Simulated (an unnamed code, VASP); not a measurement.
## TaS2 in two plane-wave programs

Aim: how closely do two programs agree when they are given the same cell, functional and k mesh? The structure shown is the end of the unnamed-code relaxation below.

Program: the unnamed code. Level of theory: plane waves, with VASP 6.6.1 beside it; PBEsol with D3(BJ). Results are calculated unless marked as measured.

### 1. Starting point

The cell holds 6 atoms: 4 S and 2 Ta. Cell: a = 3.260 Å, b = 3.260 Å, c = 30.588 Å, α = 90.0°, β = 90.0°, γ = 60.2°. It derives from TaS2. As first built, before any earlier steps moved the atoms or strained the cell (in the runner's words): kind sheets cut from a layered crystal; sheets 2. Vacuum lies along c.

### 2. The unnamed code: relaxation, PBEsol with D3(BJ)

The unnamed code runs on its default PAW (the set named soft_2) files.

This run makes the geometry at which the two programs are then compared.

Contents of input.yaml:

```yaml
crystal:
  lattice:
    - [3.282334916, 0.0, 0.0]
    - [1.630485047, 2.848726209, 0.0]
    - [0.0, 0.0, 30.588]
  atoms:
    - { symbol: S, position: [0.738, 0.738, 0.754805806] }
    - { symbol: Ta, position: [0.08, 0.08, 0.683895645] }
    - { symbol: S, position: [0.738, 0.738, 0.612985485] }
    - { symbol: S, position: [0.238, 0.238, 0.387014515] }
    - { symbol: Ta, position: [0.58, 0.58, 0.316104355] }
    - { symbol: S, position: [0.238, 0.238, 0.245194194] }
kpoints:
  mp_grid: { grid: [8, 8, 1] }
scf:
  occupations: { method: fermi_dirac, width: 0.02 }
  n_extra_bands: 8
hamiltonian:
  xc: pbesol
  pseudopotentials: { kind: paw }
  dispersion: d3bj
output:
  forces: true
  write_potential: true
  volumetric_format: []
relax:
  f_tol: 0.03
  max_steps: 45
  cell: { fix: [c, alpha, beta] }
```

Launch:

```console
dft run input.yaml --threads 2 --pin off --max-ram 4096MiB --backend cpu --events-out ev --progress --plain --runs-dir out
```

Numbers of over 12 decimals in the logs are rounded to 6 here.

The log of the run:

```text
scf.n_extra_bands = 8 over 25 filled bands (N_el = 50.0): the run solves 33 bands
Engine: dft, aarch64-unknown-linux-gnu
Pseudopotentials: kind: paw
Pseudopotential: S, paw, valence charge 6, recommended cutoff 420 eV (normal), S.paw
Pseudopotential: Ta, paw, valence charge 13, recommended cutoff 420 eV (normal), Ta.paw
Functional definition: PBEsol
  exchange = pbesol_x
  correlation = pbesol_c
Crystal: 6 atoms, lattice volume = 286.012 Å³
Basis set: ecut = 420 eV, 5687 PW (Γ), exchange–correlation on 48×48×432 points (8 copies of the dense FFT grid, shifted against one another)
Bands: 33, of which v1, the nominal top of the filled ones, is band 25 counted from 1 (24 counted from 0)
Symmetry: 4 space group operations
Space group: Aem2 (ITA 39), of the structure as read, at distance tolerance 6.6e-5 Å
k-points: 21 of 64 (time reversal used)
Non-local potential: S, projectors of the file, l = 0: 2, l = 1: 2, l = 2: 2
Non-local potential: Ta, projectors of the file, l = 0: 3, l = 1: 2, l = 2: 2, l = 3: 1
PAW form: soft (Blöchl's): semilocal exchange-correlation on the pseudo side does not see the compensation charge
PAW frozen core: S, regenerated for the run's functional, and the local potential with it (the file was generated under x = pbe(κ = 0.804, μ = 0.219515), c = pbe(β = 0.066725))
PAW frozen core: Ta, regenerated for the run's functional, and the local potential with it (the file was generated under x = pbe(κ = 0.804, μ = 0.219515), c = pbe(β = 0.066725))
PAW one-centre angular grid: S, 110 points (default); XC on 64 Gauss nodes
PAW one-centre angular grid: Ta, 590 points (default); XC on 64 Gauss nodes
Initial density: superposition of atomic densities (neutral atoms: chi_scale 0, normalization atom), corrected by the library's trained network
Initial wavefunctions: pseudopotential atomic-orbital guess
Functional: x = pbesol(κ = 0.804, μ = 0.123457), c = pbesol(β = 0.046)
SCF iter   1: F=—  HF=-23152.965428 eV  |F-HF|=—  |Δ(HF+E_count)|=         —  Δρ=6.70e-3  dr2=4.48e-1  ethr=1.77e-3  ⟨swp⟩=6.7  Hψ=3186  notcnv=0
preconditioner: auto → LDOS  [insulator: Δε(μ)=0.044 eV  Ē_g=6.471 eV  σ=0.020 eV  W_gap=0.50  n_scr=18 (ndim 8)  ℏωp=12.8 eV  f_vac=0.493  D(μ)=8.17/eV (n_scr^D=52)  ε∞_Penn≈4.9  β→1.0]
SCF iter   2: F=—  HF=-23152.946033 eV  |F-HF|=—  |Δ(HF+E_count)|=   1.94e-2  Δρ=2.39e-3  dr2=2.28e-2  ethr=8.97e-4  ⟨swp⟩=1.2  Hψ=869  notcnv=0  defer=47
SCF iter   3: F=—  HF=-23152.945113 eV  |F-HF|=—  |Δ(HF+E_count)|=   9.20e-4  Δρ=1.63e-3  dr2=3.46e-2  ethr=4.56e-5  ⟨swp⟩=2.2  Hψ=1030  notcnv=0  defer=55
SCF iter   4: F=—  HF=-23152.943223 eV  |F-HF|=—  |Δ(HF+E_count)|=   1.89e-3  Δρ=1.98e-4  dr2=3.05e-4  ethr=4.56e-5  ⟨swp⟩=2.0  Hψ=848  notcnv=0  defer=55
SCF iter   5: F=—  HF=-23152.943168 eV  |F-HF|=—  |Δ(HF+E_count)|=   5.53e-5  Δρ=5.74e-5  dr2=8.50e-6  ethr=6.10e-7  ⟨swp⟩=2.0  Hψ=998  notcnv=0  defer=55
SCF iter   6: F=—  HF=-23152.943186 eV  |F-HF|=—  |Δ(HF+E_count)|=   1.79e-5  Δρ=2.18e-5  dr2=2.02e-6  ethr=1.70e-8  ⟨swp⟩=2.0  Hψ=1003  notcnv=0  defer=55
SCF iter   7: F=-23152.943186 eV  HF=-23152.943186 eV  |F-HF|=5.16e-8  |Δ(HF+E_count)|=   2.00e-7  Δρ=5.78e-6  dr2=7.01e-8  ethr=2.00e-10  ⟨swp⟩=8.9  Hψ=5351  notcnv=0
SCF 1 converged in 7 iterations: F = -23152.943186 eV  dr2 = 7.01e-8
  greatest PAW one-centre occupation: 1.000 electrons in one spin orbital (limit 2), on the Ta atom at site 4 (counted from 0), in its partial waves of l = 0
relax step   1: F+E_penalty+E_count = -23152.94318587 eV  Δ(F+E_penalty+E_count) = +0.000e0 eV  max|allowed force component| = 4.104e0 eV/Å  Δτ_max = 0.0000 Å  P = -12.517 GPa  Ω = 286.012 Å³  fix = [c, alpha, beta]  reactions: c -20.024 GPa  (7 SCF iters, dr2 threshold 1.00e-7 eV, accepted)
[...]
relax step  23: F+E_penalty+E_count = -23161.06375625 eV  Δ(F+E_penalty+E_count) = -4.091e-3 eV  max|allowed force component| = 5.133e-2 eV/Å  Δτ_max = 0.0437 Å  P = +0.037 GPa  Ω = 282.266 Å³  energy of the carried Pulay correction = +1.564e-4 eV  fix = [c, alpha, beta]  reactions: c +0.050 GPa  (11 SCF iters, accepted)
[...]
relax step  24: F+E_penalty+E_count = -23161.06425054 eV  Δ(F+E_penalty+E_count) = -4.943e-4 eV  max|allowed force component| = 2.876e-2 eV/Å  Δτ_max = 0.0083 Å  P = +0.022 GPa  Ω = 282.173 Å³  energy of the carried Pulay correction = +1.603e-4 eV  fix = [c, alpha, beta]  reactions: c +0.027 GPa  (6 SCF iters, dr2 threshold 1.65e-7 eV, accepted)
[...]
relax step  25: F+E_penalty+E_count = -23161.06402311 eV  Δ(F+E_penalty+E_count) = +2.274e-4 eV  max|allowed force component| = 2.877e-2 eV/Å  Δτ_max = 0.0000 Å  P = +0.025 GPa  Ω = 282.173 Å³  fix = [c, alpha, beta]  reactions: c +0.030 GPa  stress off target by 4.34e-2 GPa on what of the cell is left free  SCF on the basis re-selected at this cell (its energy is not comparable with the rows above)  (6 SCF iters)
basis re-selected at this cell: Δ(F+E_penalty+E_count) = +2.274e-4 eV, ΔP = +0.003 GPa vs the last step (what re-selecting the basis moved, of the pressure what is left beyond the Pulay correction that the steps carried, after the strain that the cell walked since its last selection, with what the two solves' SCF thresholds leave and, on support functions, any second-order correction that the steps lacked; it is no m [...]
SCF converged after 6 iterations
Free energy (F): -23161.064023 eV
Harris-Foulkes:  -23161.064023 eV  (|F-HF|=7.28e-11)
Internal energy: -23161.055869 eV  (E = F + TS)
E sigma→0 (E₀):  -23161.059946 eV
Entropy (-TS):   -0.008154 eV (-1.359 meV/atom)
Fermi energy:    0.351020 eV
--- Per-component energies (eV) ---
  E_band       = -841.673839
  E_kinetic    = 1164.853306
  E_local      = -54192.881799  (includes V_loc(G=0)·N_el)
  E_nonlocal   = 149.239461
  E_hartree    = 26524.493235
  E_xc         = -821.123804
  E_vxc        = -760.505622  (∫ρ·V_xc dr)
  E_paw        = -18882.385322  (= ΣΔE_a)
  E_vpaw       = -251.365564  (= ΣTr[D̂ρ^β])
  E_aug_tail   = 0.000290  (compensation charges beyond the density's cutoff)
  E_ewald      = 22897.977978
  E_disp       = -1.904303  (pairwise vdW)
  E_core_change = 0.675090  (= ΣΔE_core)
  E_smearing   = -0.008154  (= −TS)
  E_closure    = 0.000000  (closes the sum)
  Σ components = -23161.064023   (vs F -23161.064023, Δ=0.00e0)
--- Forces (eV/Å), atoms counted from 1 ---
  atom   1  S      0.01106169     0.00641418    -0.00017649
  atom   2  Ta    -0.02876884    -0.01668177     0.01893086
  atom   3  S      0.01770719     0.01026761    -0.01859724
  atom   4  S      0.01770719     0.01026761     0.01859724
  atom   5  Ta    -0.02876884    -0.01668177    -0.01893086
  atom   6  S      0.01106169     0.00641418     0.00017649
  max |Σ_I F_I| component: 6.95e-8 eV/Å
--- Stress (GPa, compression-positive) ---
        0.011846      -0.018317       0.000000
       -0.018317       0.032813      -0.000000
        0.000000      -0.000000       0.029755
  P = ⅓ Tr σ = 0.0248 GPa (0.248 kbar)
--- Band table (eV; the first three rows and the last of 21) ---
  k-point 0: bands = [... 21 lower, -0.7974, -0.7651, -0.5445, 1.0953, 1.9120, 3.5787, 3.7307, 3.8040, ... 4 higher]
  k-point 1: bands = [... 21 lower, -1.1566, -0.7993, -0.3431, 0.9673, 1.2945, 3.4801, 3.6276, 3.6823, ... 4 higher]
  k-point 2: bands = [... 21 lower, -1.2985, -1.0729, -0.6653, 0.2552, 0.3404, 3.3306, 3.6204, 3.6384, ... 4 higher]
  k-point 20: bands = [... 21 lower, -0.8923, -0.7656, -0.6775, -0.0093, 0.2418, 4.2896, 4.3030, 4.3403, ... 4 higher]
--- Relaxed structure (24 steps of the walk, 23 accepted, 1 SCFs on fresh bases) ---
  F+E_penalty+E_count = -23161.06402311 eV   max|allowed force component| = 2.877e-2 eV/Å   (the final SCF, on the basis selected at the relaxed cell)
  cell:  # Å, volume = 282.1726 Å³
    - [3.260462, 0.000407895, 0.0]
    - [1.619974, 2.829540, 0.0]
    - [0.0, 0.0, 30.588]
  atoms:
    - { symbol: S, position: [0.741324, 0.741324, 0.646670] }
    - { symbol: Ta, position: [0.074912, 0.074912, 0.595288] }
    - { symbol: S, position: [0.739764, 0.739764, 0.544402] }
    - { symbol: S, position: [0.239764, 0.239764, 0.455598] }
    - { symbol: Ta, position: [0.574912, 0.574912, 0.404712] }
    - { symbol: S, position: [0.241324, 0.241324, 0.353330] }
```

It took 6.3 min on 2 threads of Arm Neoverse N1, shared host; peak memory 0.55 GiB.

The column dr2 measures how far the density is from self-consistency, as an energy; F and HF (Harris–Foulkes) agree once it is small.

### 3. VASP: single point, PBEsol with D3(BJ)

The same cell, functional, mesh and smearing now go to VASP, with its own data sets.

Lines of VASP's logs that name or quote its potential files are left out.

Contents of INCAR:

```
SYSTEM = TaS2
PREC = Accurate
ENCUT = 500
EDIFF = 1E-06
NELM = 120
ISMEAR = -1
SIGMA = 0.02
LREAL = .FALSE.
ALGO = Normal
GGA = PS
IVDW = 12
NBANDS = 29
LASPH = .TRUE.
LORBIT = 11
LWAVE = .FALSE.
LCHARG = .FALSE.
ISIF = 2
GGA_COMPAT = .FALSE.
KPAR = 2
```

Contents of POSCAR:

```
TaS2
1.0
    3.2604616403      0.0004078949      0.0000000000
    1.6199736066      2.8295398545      0.0000000000
    0.0000000000      0.0000000000     30.5880000000
S Ta
4 2
Direct
    0.7413242049      0.7413242049      0.6466698568
    0.7397642473      0.7397642473      0.5444022108
    0.2397642473      0.2397642473      0.4555977892
    0.2413242049      0.2413242049      0.3533301432
    0.0749115478      0.0749115478      0.5952881807
    0.5749115478      0.5749115478      0.4047118193
```

Contents of KPOINTS:

```
Automatic mesh
0
Gamma
8 8 1
0 0 0
```

The projector-augmented-wave data sets are S and Ta_pv (PBE family, release 64).

Launch:

```console
mpirun -np 2 vasp_std
```

The log of the run:

```text
[banner, memory and clock lines left out]
running    2 mpi-ranks, on    1 nodes
 distrk:  each k-point on    1 cores,    2 groups
 distr:  one band on    1 cores,    1 groups

 POSCAR found type information on POSCAR S Ta
 POSCAR found :  2 types and       6 ions
|                                                                             |
|               ----> ADVICE to this user running VASP <----                  |
|                                                                             |
|     You enforced a specific xc type in the INCAR file but a different       |
|     [... a line on the potential file left out ...]
|     I HOPE YOU KNOW WHAT YOU ARE DOING!                                     |
|                                                                             |

 LDA part: xc-table for (Slater+PW92), standard interpolation
 POSCAR, INCAR and KPOINTS ok, starting setup
 FFT: planning ... GRIDC
 FFT: planning ... GRID_SOFT
 FFT: planning ... GRID
 WAVECAR not read
 entering main loop
       N       E                     dE             d eps       ncg     rms          rms(c)
DAV:   1     0.342702981793E+03    0.34270E+03   -0.21444E+04  1458   0.126E+03
DAV:   2    -0.191886952809E+02   -0.36189E+03   -0.35497E+03  1642   0.277E+02
DAV:   3    -0.508085129138E+02   -0.31620E+02   -0.31233E+02  1451   0.802E+01
DAV:   4    -0.518693002487E+02   -0.10608E+01   -0.10561E+01  1663   0.155E+01
DAV:   5    -0.518966983146E+02   -0.27398E-01   -0.27378E-01  1644   0.251E+00    0.296E+01
DAV:   6    -0.494435287909E+02    0.24532E+01   -0.93774E+00  1441   0.165E+01    0.153E+01
DAV:   7    -0.492049844814E+02    0.23854E+00   -0.22077E+00  1463   0.703E+00    0.342E+00
DAV:   8    -0.491637816207E+02    0.41203E-01   -0.35076E-01  1515   0.323E+00    0.151E+00
DAV:   9    -0.491609039579E+02    0.28777E-02   -0.40204E-02  1778   0.934E-01    0.869E-01
DAV:  10    -0.491576474238E+02    0.32565E-02   -0.26424E-02  1517   0.872E-01    0.262E-01
DAV:  11    -0.491569125687E+02    0.73486E-03   -0.43680E-03  1567   0.351E-01    0.569E-02
DAV:  12    -0.491568422615E+02    0.70307E-04   -0.37268E-04  1484   0.108E-01    0.333E-02
DAV:  13    -0.491567907060E+02    0.51556E-04   -0.11589E-04  1495   0.415E-02    0.211E-02
DAV:  14    -0.491568677199E+02   -0.77014E-04   -0.62089E-05  1495   0.274E-02    0.146E-02
[...]
DAV:  18    -0.491572259367E+02   -0.41235E-04   -0.13227E-06  1047   0.499E-03    0.160E-03
DAV:  19    -0.491572536141E+02   -0.27677E-04   -0.14757E-06  1077   0.332E-03    0.177E-03
DAV:  20    -0.491572595911E+02   -0.59770E-05   -0.10725E-07   932   0.152E-03    0.186E-03
DAV:  21    -0.491572753698E+02   -0.15779E-04   -0.64761E-07   981   0.210E-03    0.512E-04
DAV:  22    -0.491572768171E+02   -0.14474E-05   -0.73655E-08   917   0.120E-03    0.476E-04
DAV:  23    -0.491572796362E+02   -0.28191E-05   -0.12413E-07   933   0.823E-04    0.170E-04
DAV:  24    -0.491572807639E+02   -0.11277E-05   -0.60997E-08   917   0.613E-04    0.155E-04
DAV:  25    -0.491572809212E+02   -0.15730E-06   -0.13454E-08   879   0.320E-04
   1 F= -.51061337E+02 E0= -.51057289E+02  d E =-.809673E-02
```

OUTCAR, selected parts (step 3):

```text
ion  position               nearest neighbor table
   1  0.741  0.741  0.647-   5 2.45   5 2.45   5 2.45
   2  0.740  0.740  0.544-   5 2.44   5 2.44   5 2.45
   3  0.240  0.240  0.456-   6 2.44   6 2.44   6 2.45
   4  0.241  0.241  0.353-   6 2.45   6 2.45   6 2.45
   5  0.075  0.075  0.595-   2 2.44   2 2.44   2 2.45   1 2.45   1 2.45   1 2.45
   6  0.575  0.575  0.405-   3 2.44   3 2.44   3 2.45   4 2.45   4 2.45   4 2.45

  LATTYP: Found a base centered orthorhombic cell.
 ALAT       =     3.2703499252
 B/A-ratio  =     1.7250645486
 C/A-ratio  =     9.3531275549

 Subroutine GETGRP returns: Found  4 space group operations
 (whereof  2 operations were pure point group operations)

The static configuration has the point symmetry C_1h.
 The point group associated with its full space group is C_2v.

 Found     21 irreducible k-points:

   k-points           NKPTS =     21   k-points in BZ     NKDIM =     21   number of bands    NBANDS=     29

   dimension x,y,z NGX =    24 NGY =   24 NGZ =  224
   dimension x,y,z NGXF=    48 NGYF=   48 NGZF=  448

   ENCUT  =  500.0 eV  36.75 Ry    6.06 a.u.   5.94  5.94 55.77*2*pi/ulx,y,z

   NELECT =      46.0000    total number of electrons

 k-points in reciprocal lattice and weights: Automatic mesh
   0.00000000  0.00000000  0.00000000       0.016
   0.12500000  0.00000000  0.00000000       0.062
   0.25000000  0.00000000  0.00000000       0.062
   0.37500000  0.00000000  0.00000000       0.062
   0.50000000  0.00000000  0.00000000       0.031
   0.12500000  0.12500000  0.00000000       0.031
   0.25000000  0.12500000  0.00000000       0.062
   0.37500000  0.12500000  0.00000000       0.062
   0.50000000  0.12500000  0.00000000       0.062
[...]
-0.37500000  0.37500000  0.00000000       0.031
   0.50000000  0.50000000  0.00000000       0.016

 average (electrostatic) potential at core
       1 -92.6585       2 -92.8237       3 -92.8237       4 -92.6585       5 -43.9835
       6 -43.9835

 E-fermi :  -1.6601

 k-point     1 :       0.0000    0.0000    0.0000
  band No.  band energies     occupation
    ...
     18      -2.9092      2.00000
     19      -2.8045      2.00000
     20      -2.8042      2.00000
     21      -2.7720      2.00000
     22      -2.5592      2.00000
     23      -0.9183      0.00000
     24      -0.1103      0.00000
     25       1.5740      0.00000
     26       1.7290      0.00000
     27       1.8044      0.00000
    ...

 k-point     2 :       0.1250    0.0000    0.0000
  band No.  band energies     occupation
    ...
     18      -3.6666      2.00000
     19      -3.1661      2.00000
     20      -3.1643      2.00000
     21      -2.8103      2.00000
     22      -2.3611      2.00000
     23      -1.0472      0.00000
     24      -0.7246      0.00000
     25       1.4757      0.00000
     26       1.6242      0.00000
     27       1.6792      0.00000
    ...

 k-point     3 :       0.2500    0.0000    0.0000
  band No.  band energies     occupation
    ...
     20      -3.3063      2.00000
     21      -3.0900      2.00000
     22      -2.6886      2.00000
     23      -1.7596      1.98629
     24      -1.6735      1.32310
     25       1.3269      0.00000
     26       1.6138      0.00000
     27       1.6313      0.00000
     28       1.8049      0.00000
     29       2.1602      0.00000

 Edisp (eV)   -1.90406

  Total       0.08734     0.13049     0.17530    -0.03769     0.00000    -0.00000
  in kB       0.49594     0.74095     0.99533    -0.21403     0.00000    -0.00000
  external pressure =        0.74 kB  Pullay stress =        0.00 kB

  energy-cutoff  :      500.00
  volume of cell :      282.17
      direct lattice vectors                 reciprocal lattice vectors
     3.260461640  0.000407895  0.000000000     0.306727004 -0.175607935  0.000000000
     1.619973607  2.829539855  0.000000000    -0.000044217  0.353439669  0.000000000
     0.000000000  0.000000000 30.588000000     0.000000000  0.000000000  0.032692559

 POSITION                                       TOTAL-FORCE (eV/Angst)
 -----------------------------------------------------------------------------------
      3.61798      2.09791     19.78034         0.010258      0.005948      0.023396
      3.61037      2.09349     16.65217         0.017892      0.010375     -0.038777
      1.17015      0.67852     13.93583         0.017892      0.010375      0.038777
      1.17777      0.68293     10.80766         0.010258      0.005948     -0.023396
      0.36560      0.21200     18.20867        -0.028151     -0.016323      0.022412
      2.80582      1.62697     12.37933        -0.028151     -0.016323     -0.022412
 -----------------------------------------------------------------------------------
    total drift:                               -0.000061     -0.000035      0.000000

  FREE ENERGIE OF THE ION-ELECTRON SYSTEM (eV)
  ---------------------------------------------------
  free  energy   TOTEN  =       -51.0613372349 eV

  energy  without entropy=      -51.0532405036  energy(sigma->0) =      -51.05728887

 total charge
# of ion       s       p       d       tot
------------------------------------------
    1        1.347   2.372   0.000   3.719
    2        1.348   2.371   0.000   3.720
    3        1.348   2.371   0.000   3.720
    4        1.347   2.372   0.000   3.719
    5        0.305   6.232   2.362   8.899
    6        0.305   6.232   2.362   8.899
--------------------------------------------------
tot          6.001  21.951   4.724  32.676

[... 3 further parts left out ...]
```

### 4. Side by side

Known differences besides the potentials themselves: the data sets hold 50 valence electrons in the unnamed code (on its default PAW (the set named soft_2) files) and 46 in VASP; the cutoff is 420 eV in the unnamed code and 500 eV in VASP; the unnamed code makes its cores anew for this functional, VASP keeps those of its PBE data sets; the unnamed code's pressure holds a Pulay correction, VASP's none. Total energies have different zeros and are not compared.

Both answers:

| quantity | unnamed code | VASP | difference |
| --- | --- | --- | --- |
| pressure (GPa) | 0.02 | 0.07 | -0.05 |

Forces (eV/Å; atoms numbered as in POSCAR):

| atom | unnamed code x, y, z | VASP x, y, z |
| --- | --- | --- |
| S1 | 0.011, 0.006, 0.000 | 0.010, 0.006, 0.023 |
| S2 | 0.018, 0.010, -0.019 | 0.018, 0.010, -0.039 |
| S3 | 0.018, 0.010, 0.019 | 0.018, 0.010, 0.039 |
| S4 | 0.011, 0.006, 0.000 | 0.010, 0.006, -0.023 |
| Ta5 | -0.029, -0.017, 0.019 | -0.028, -0.016, 0.022 |
| Ta6 | -0.029, -0.017, -0.019 | -0.028, -0.016, -0.022 |

The forces differ by 10 meV/Å r.m.s., which is 48.4 % of the r.m.s. force of 0.022 eV/Å (both taken over all components). Where the cell holds vacuum, a pressure given here is an average over it and none of the material.

### 5. What came out

| Property | Result |
| --- | --- |
| difference in pressure (single point, PBEsol with D3(BJ)) | -0.050 GPa |
| r.m.s. force difference (single point, PBEsol with D3(BJ)) | 10 meV/Å |

**Reading.** The r.m.s. force difference is 10 meV/Å (single point, PBEsol with D3(BJ)), within the 12 meV/Å picked in this series as the mark of a large difference. The data sets hold unlike numbers of valence electrons (50 in the unnamed code and 46 in VASP), so part of the differences may come from the potentials. How closely two codes agree says nothing of how well the functional describes the real material.

[Lines on the potential files, build, host, timing and source positions are cut from VASP's logs without a mark.]

[Logs are printed without paths, hosts, clocks, repeated set-up lines and the standing remarks that a program may print on its own settings, such as how far it seeks lower states.]

[Hosts, paths, dates, database ids (printed as entryN), source tags and the programs' standing remarks are cut or masked in the printed files.]

[VASP runs that did not converge can be left out without a line of their own.]
